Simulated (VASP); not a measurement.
# LaTe (Fm-3m) in VASP: single point with PBEsol

Aim: the single point of LaTe with PBEsol.

All numbers are computed with VASP 6.6.1; they aren't measurements. Logs are shortened: lines on timing, memory, paths and dates and some standing lists are left out, and cuts for length are marked.

### Step 1. The cell of the first run

The structure is cubic, space group Fm-3m (No. 225). Conventional cell: a = 6.418 Å, b = 6.418 Å, c = 6.418 Å, α = 90.00°, β = 90.00°, γ = 90.00°. La (site symmetry m-3m) has 6 Te at 3.21 Å within 4.2 Å. Within 4.2 Å of Te (site symmetry m-3m) lie 6 La at 3.21 Å.

### Step 2. Single point, PBEsol (33.04 Å³/atom)

INCAR reads:

```
PREC = Accurate ; ENCUT = 500
EDIFF = 1E-6 ; ISMEAR = 0
SIGMA = 0.05 ; LREAL = F
LASPH = T ; NELM = 200
ALGO = Normal ; ISIF = 2
LWAVE = F ; LCHARG = T
GGA = PS ; LELF = T
LVHAR = T ; NBANDS = 16
GGA_COMPAT = F ; LMAXMIX = 6
```

KPOINTS reads:

```
Automatic mesh
0
Gamma
  12 12 12
```

POSCAR reads:

```
LaTe
1.0
    0.0000000000      3.2088534701      3.2088534701
    3.2088534701      0.0000000000      3.2088534701
    3.2088534701      3.2088534701      0.0000000000
La Te
1 1
Direct
    0.0000000000      0.0000000000      0.0000000000
    0.5000000000      0.5000000000      0.5000000000
```

Potentials or basis: VASP PAW PBE potentials, release 64 (La, Te).

Run with:

```console
> cat potpaw_PBE.64/La/POTCAR potpaw_PBE.64/Te/POTCAR > POTCAR
> mpirun -np 1 vasp_std > vasp.out
```

OUTCAR:

```text
PREC = Accurate
   ENCUT = 500
   EDIFF = 1E-6
   ISMEAR = 0
   LREAL = F
   LASPH = T
   NELM = 200
   ISIF = 2
   GGA = PS

 ion  position               nearest neighbor table
   1  0.000  0.000  0.000-   2 3.21   2 3.21   2 3.21   2 3.21   2 3.21   2 3.21
   2  0.500  0.500  0.500-   1 3.21   1 3.21   1 3.21   1 3.21   1 3.21   1 3.21

  LATTYP: Found a face centered cubic cell.
 ALAT       =     6.4177069402

  Lattice vectors:

 A1 = (   0.0000000000,   3.2088534701,   3.2088534701)
 A2 = (   3.2088534701,   0.0000000000,   3.2088534701)
 A3 = (   3.2088534701,   3.2088534701,   0.0000000000)

Analysis of symmetry for initial positions (statically):
=====================================================================
 Subroutine PRICEL returns:
 Original cell was already a primitive cell.

 Routine SETGRP: Setting up the symmetry group for a
 face centered cubic supercell.

 Subroutine GETGRP returns: Found 48 space group operations
 (whereof 48 operations were pure point group operations)
 out of a pool of 48 trial point group operations.

The static configuration has the point symmetry O_h .

Analysis of symmetry for dynamics (positions and initial velocities):
=====================================================================
 Subroutine PRICEL returns:
 Original cell was already a primitive cell.

 Routine SETGRP: Setting up the symmetry group for a
 face centered cubic supercell.

 Subroutine GETGRP returns: Found 48 space group operations
 (whereof 48 operations were pure point group operations)
 out of a pool of 48 trial point group operations.

The dynamic configuration has the point symmetry O_h .

 Subroutine INISYM returns: Found 48 space group operations
 (whereof 48 operations are pure point group operations),
 and found     1 'primitive' translations

----------------------------------------------------------------------------------------

                                     Primitive cell

  volume of cell :      66.0815

  direct lattice vectors                    reciprocal lattice vectors
     0.000000000  3.208853470  3.208853470    -0.155818894  0.155818894  0.155818894
     3.208853470  0.000000000  3.208853470     0.155818894 -0.155818894  0.155818894
     3.208853470  3.208853470  0.000000000     0.155818894  0.155818894 -0.155818894

  length of vectors
     4.538004097  4.538004097  4.538004097     0.269886242  0.269886242  0.269886242

  position of ions in fractional coordinates (direct lattice)
     0.000000000  0.000000000  0.000000000
     0.500000000  0.500000000  0.500000000

  ion indices of the primitive-cell ions
   primitive index   ion index
                 1           1
                 2           2

----------------------------------------------------------------------------------------

 KPOINTS: Automatic mesh

Automatic generation of k-mesh.
 Grid dimensions read from file:
 generate k-points for:   12   12   12

 Generating k-lattice:

  Cartesian coordinates                     Fractional coordinates (reciprocal lattice)
    -0.012984908  0.012984908  0.012984908     0.083333333  0.000000000  0.000000000
     0.012984908 -0.012984908  0.012984908     0.000000000  0.083333333  0.000000000
     0.012984908  0.012984908 -0.012984908     0.000000000  0.000000000  0.083333333

  Length of vectors
     0.022490520  0.022490520  0.022490520

  Shift w.r.t. Gamma in fractional coordinates (k-lattice)
     0.000000000  0.000000000  0.000000000

 Subroutine IBZKPT returns following result:
 ===========================================

 Found     72 irreducible k-points:

 Following reciprocal coordinates:
            Coordinates               Weight
  0.000000  0.000000  0.000000      1.000000
  0.083333  0.000000  0.000000      8.000000
  0.166667  0.000000  0.000000      8.000000
  0.250000  0.000000  0.000000      8.000000
  0.333333  0.000000  0.000000      8.000000
  0.416667  0.000000  0.000000      8.000000
[... 16 lines left out ...]
  0.500000  0.166667  0.000000     24.000000
 -0.416667  0.166667  0.000000     24.000000
 [... further k-points ...]
   k-points           NKPTS =     72   k-points in BZ     NKDIM =     72   number of bands    NBANDS=     16
   number of dos      NEDOS =    301   number of ions     NIONS =      2
   total plane-waves  NPLWV =  46656
   dimension x,y,z NGX =    36 NGY =   36 NGZ =   36
   dimension x,y,z NGXF=    72 NGYF=   72 NGZF=   72
   ions per type =               1   1
   NGX,Y,Z   is equivalent  to a cutoff of  13.19, 13.19, 13.19 a.u.
   NGXF,Y,Z  is equivalent  to a cutoff of  26.38, 26.38, 26.38 a.u.
 SYSTEM =  unknown system
   PREC   = accura    normal or accurate (medium, high low for compatibility)
   ISTART =      0    job   : 0-new  1-cont  2-samecut
   ICHARG =      2    charge: 1-file 2-atom 10-const
   ISPIN  =      1    spin polarized calculation?
   LNONCOLLINEAR =      F non collinear calculations
   LSORBIT =      F    spin-orbit coupling
   LASPH  =      T    aspherical Exc in radial PAW
   ENCUT  =  500.0 eV  36.75 Ry    6.06 a.u.   8.27  8.27  8.27*2*pi/ulx,y,z
   NELM   =    200;   NELMIN=  2; NELMDL= -5     # of ELM steps
   EDIFF  = 0.1E-05   stopping-criterion for ELM
   LREAL  =      F    real-space projection
   EDIFFG = 0.1E-04   stopping-criterion for IOM
   NSW    =      0    number of steps for IOM
   IBRION =     -1    ionic relax: 0-MD 1-quasi-New 2-CG
   NFREE  =      0    steps in history (QN), initial steepest desc. (CG)
   ISIF   =      2    stress and relaxation
   ISYM   =      2    0-nonsym 1-usesym 2-fastsym
   POTIM  = 0.5000    time-step for ionic-motion
   TEBEG  =    0.0;   TEEND  =   0.0 temperature during run
   PSTRESS=    0.0 pullay stress
   NELECT =      17.0000    total number of electrons
   NUPDOWN=      -1.0000    fix difference up-down
   EMIN   =  10.00;   EMAX   =-10.00  energy-range for DOS
   EFERMI =   0.00;   METHOD = LEGACY
   ISMEAR =     0;   SIGMA  =   0.05  broadening in eV -4-tet -1-fermi 0-gaus
   EFERMI_NEDOS =   21; number of points for ismear=-14 and -15
   IALGO  =     38    algorithm
   IMIX   =      4    mixing-type and parameters
     AMIX     =   0.40;   BMIX     =  1.00
     AMIX_MAG =   1.60;   BMIX_MAG =  1.00
  volume/ion in A,a.u.               =      33.04       222.97
  Fermi-wavevector in a.u.,A,eV,Ry     =   1.041193  1.967570 14.749844  1.084083
  Thomas-Fermi vector in A             =   2.175803
   LORBIT       =      0    0 simple, 1 ext, 2 COOP (PROOUT), +10 PAW based schemes
   GGA     = PS    functional components
   LHFCALC =     F    Hartree Fock is set to
   AEXX    =    0.0000 exact exchange contribution
   IVDW    =     0    specifies the selected vdW correction
   LEPSILON=     F    determine dielectric tensor
   LRPA    =     F    only Hartree local field effects (RPA)
 non-spin polarized calculation
 Gauss-broadening in eV      SIGMA  =   0.05
  energy-cutoff  :      500.00
  volume of cell :       66.08
 maximum number of plane-waves:      1700
 NGX is ok and might be reduce to    36
   NGX = 17   NGY = 17   NGZ = 17

 number of electron      16.9999999 magnetization

 Free energy of the ion-electron system (eV)
  ---------------------------------------------------
  ext. energy  EPLUGINS =         0.00000000
  ---------------------------------------------------
  free energy    TOTEN  =       -12.07380045 eV

  energy without entropy =      -12.07209071  energy(sigma->0) =      -12.07294558

 E-fermi :   8.3248     XC(G=0):  -9.7191

 val. band max:        8.2875252316   @ k =   0.0833   0.0000   0.0000
 cond. band min:       8.3248945243   @ k =  -0.1667   0.2500   0.0833
 fundamental gap:      0.0373692927
 Fermi energy:         8.3248190497

 k-point     1 :       0.0000    0.0000    0.0000
  band No.  band energies     occupation
      1     -25.1014      2.00000
      2      -8.7641      2.00000
      3      -8.7641      2.00000
      4      -8.7641      2.00000
      5      -4.0352      2.00000
      6       6.0189      2.00000
[... 8 lines left out ...]
     15       9.9080      0.00000
     16       9.9081      0.00000

 k-point     2 :       0.0833    0.0000    0.0000
  band No.  band energies     occupation
      1     -25.0999      2.00000
      2      -8.8026      2.00000
      3      -8.7651      2.00000
      4      -8.7651      2.00000
      5      -3.9606      2.00000
      6       5.6837      2.00000
[... 8 lines left out ...]
     15       9.9092      0.00000
     16       9.9171      0.00000

 k-point     3 :       0.1667    0.0000    0.0000
  band No.  band energies     occupation
      1     -25.0955      2.00000
      2      -8.9035      2.00000
      3      -8.7678      2.00000
      4      -8.7678      2.00000
      5      -3.7575      2.00000
      6       4.9736      2.00000
[... 8 lines left out ...]
     15       9.9116      0.00000
     16       9.9474      0.00000

 k-point     4 :       0.2500    0.0000    0.0000
  band No.  band energies     occupation
      1     -25.0896      2.00000
      2      -9.0324      2.00000
      3      -8.7714      2.00000
      4      -8.7714      2.00000
      5      -3.4783      2.00000
      6       4.2257      2.00000
[... 8 lines left out ...]
     15       9.9151      0.00000
     16      10.0108      0.00000
[... 324 lines left out ...]
 k-point    22 :       0.4167    0.1667    0.0000
  band No.  band energies     occupation
      1     -25.0787      2.00000
      2      -9.1420      2.00000
      3      -8.8195      2.00000
      4      -8.8130      2.00000
      5      -3.2243      2.00000
      6       3.6252      2.00000
[... 8 lines left out ...]
     15       9.8956      0.00000
     16      10.1114      0.00000

 k-point    23 :       0.5000    0.1667    0.0000
  band No.  band energies     occupation
      1     -25.0756      2.00000
      2      -9.1927      2.00000
      3      -8.8365      2.00000
      4      -8.8058      2.00000
      5      -3.0981      2.00000
      6       3.4500      2.00000
[... 8 lines left out ...]
     15       9.8896      0.00000
     16      10.1898      0.00000

 k-point    24 :      -0.4167    0.1667    0.0000
  band No.  band energies     occupation
      1     -25.0752      2.00000
      2      -9.2008      2.00000
      3      -8.8516      2.00000
      4      -8.7935      2.00000
      5      -3.0563      2.00000
      6       3.3643      2.00000
[... 8 lines left out ...]
     15       9.8867      0.00000
     16      10.3250      0.00000

 [... further k-points ...]

------------------------ aborting loop because EDIFF is reached ----------------------------------------

  FORCE on cell =-STRESS in cart. coord.  units (eV):
  Direction    XX          YY          ZZ          XY          YZ          ZX
  --------------------------------------------------------------------------------------
  -------------------------------------------------------------------------------------
  Total       -0.3395214     -0.3395214     -0.3395214      0.0000000     -0.0000000      0.0000000
  in kB       -8.2318624     -8.2318624     -8.2318624      0.0000000     -0.0000000      0.0000000
  external PRESSURE =      -8.2318624 kB  Pullay stress =       0.0000000 kB

 VOLUME and BASIS-vectors are now :
 -----------------------------------------------------------------------------
  energy-cutoff  :      500.00
  volume of cell :       66.08
      direct lattice vectors                 reciprocal lattice vectors
     0.000000000  3.208853470  3.208853470    -0.155818894  0.155818894  0.155818894
     3.208853470  0.000000000  3.208853470     0.155818894 -0.155818894  0.155818894
     3.208853470  3.208853470  0.000000000     0.155818894  0.155818894 -0.155818894

 POSITION                                       TOTAL-FORCE (eV/Angst)
 -----------------------------------------------------------------------------------
      0.00000      0.00000      0.00000         0.000000     -0.000000      0.000000
      3.20885      3.20885      3.20885         0.000000      0.000000     -0.000000
 -----------------------------------------------------------------------------------
    total drift:                                0.000000      0.000000      0.000000

  FREE ENERGIE OF THE ION-ELECTRON SYSTEM (eV)
  ---------------------------------------------------
  free  energy   TOTEN  =       -12.0738004461 eV

  energy  without entropy=      -12.0720907138  energy(sigma->0) =      -12.07294558
```

It took 2.5 min on 1 thread of Intel Xeon 8481C, shared host; peak memory 0.27 GiB.

What came out:

* Free energy: -12.0738 eV
* Pressure: -0.8 GPa
* Band gap on the k mesh: zero (an odd number of electrons rules out a gap without spin polarisation)

Caveat: the PAW data sets were made with another functional, which shifts forces and pressure a little; spin-orbit coupling is left out, which moves the levels of the heavy elements; an odd number of electrons without spin polarisation forces a metal; a magnetic or distorted state may lie lower.

The gap in the log of VASP goes by the Fermi energy; the results here count the filled bands.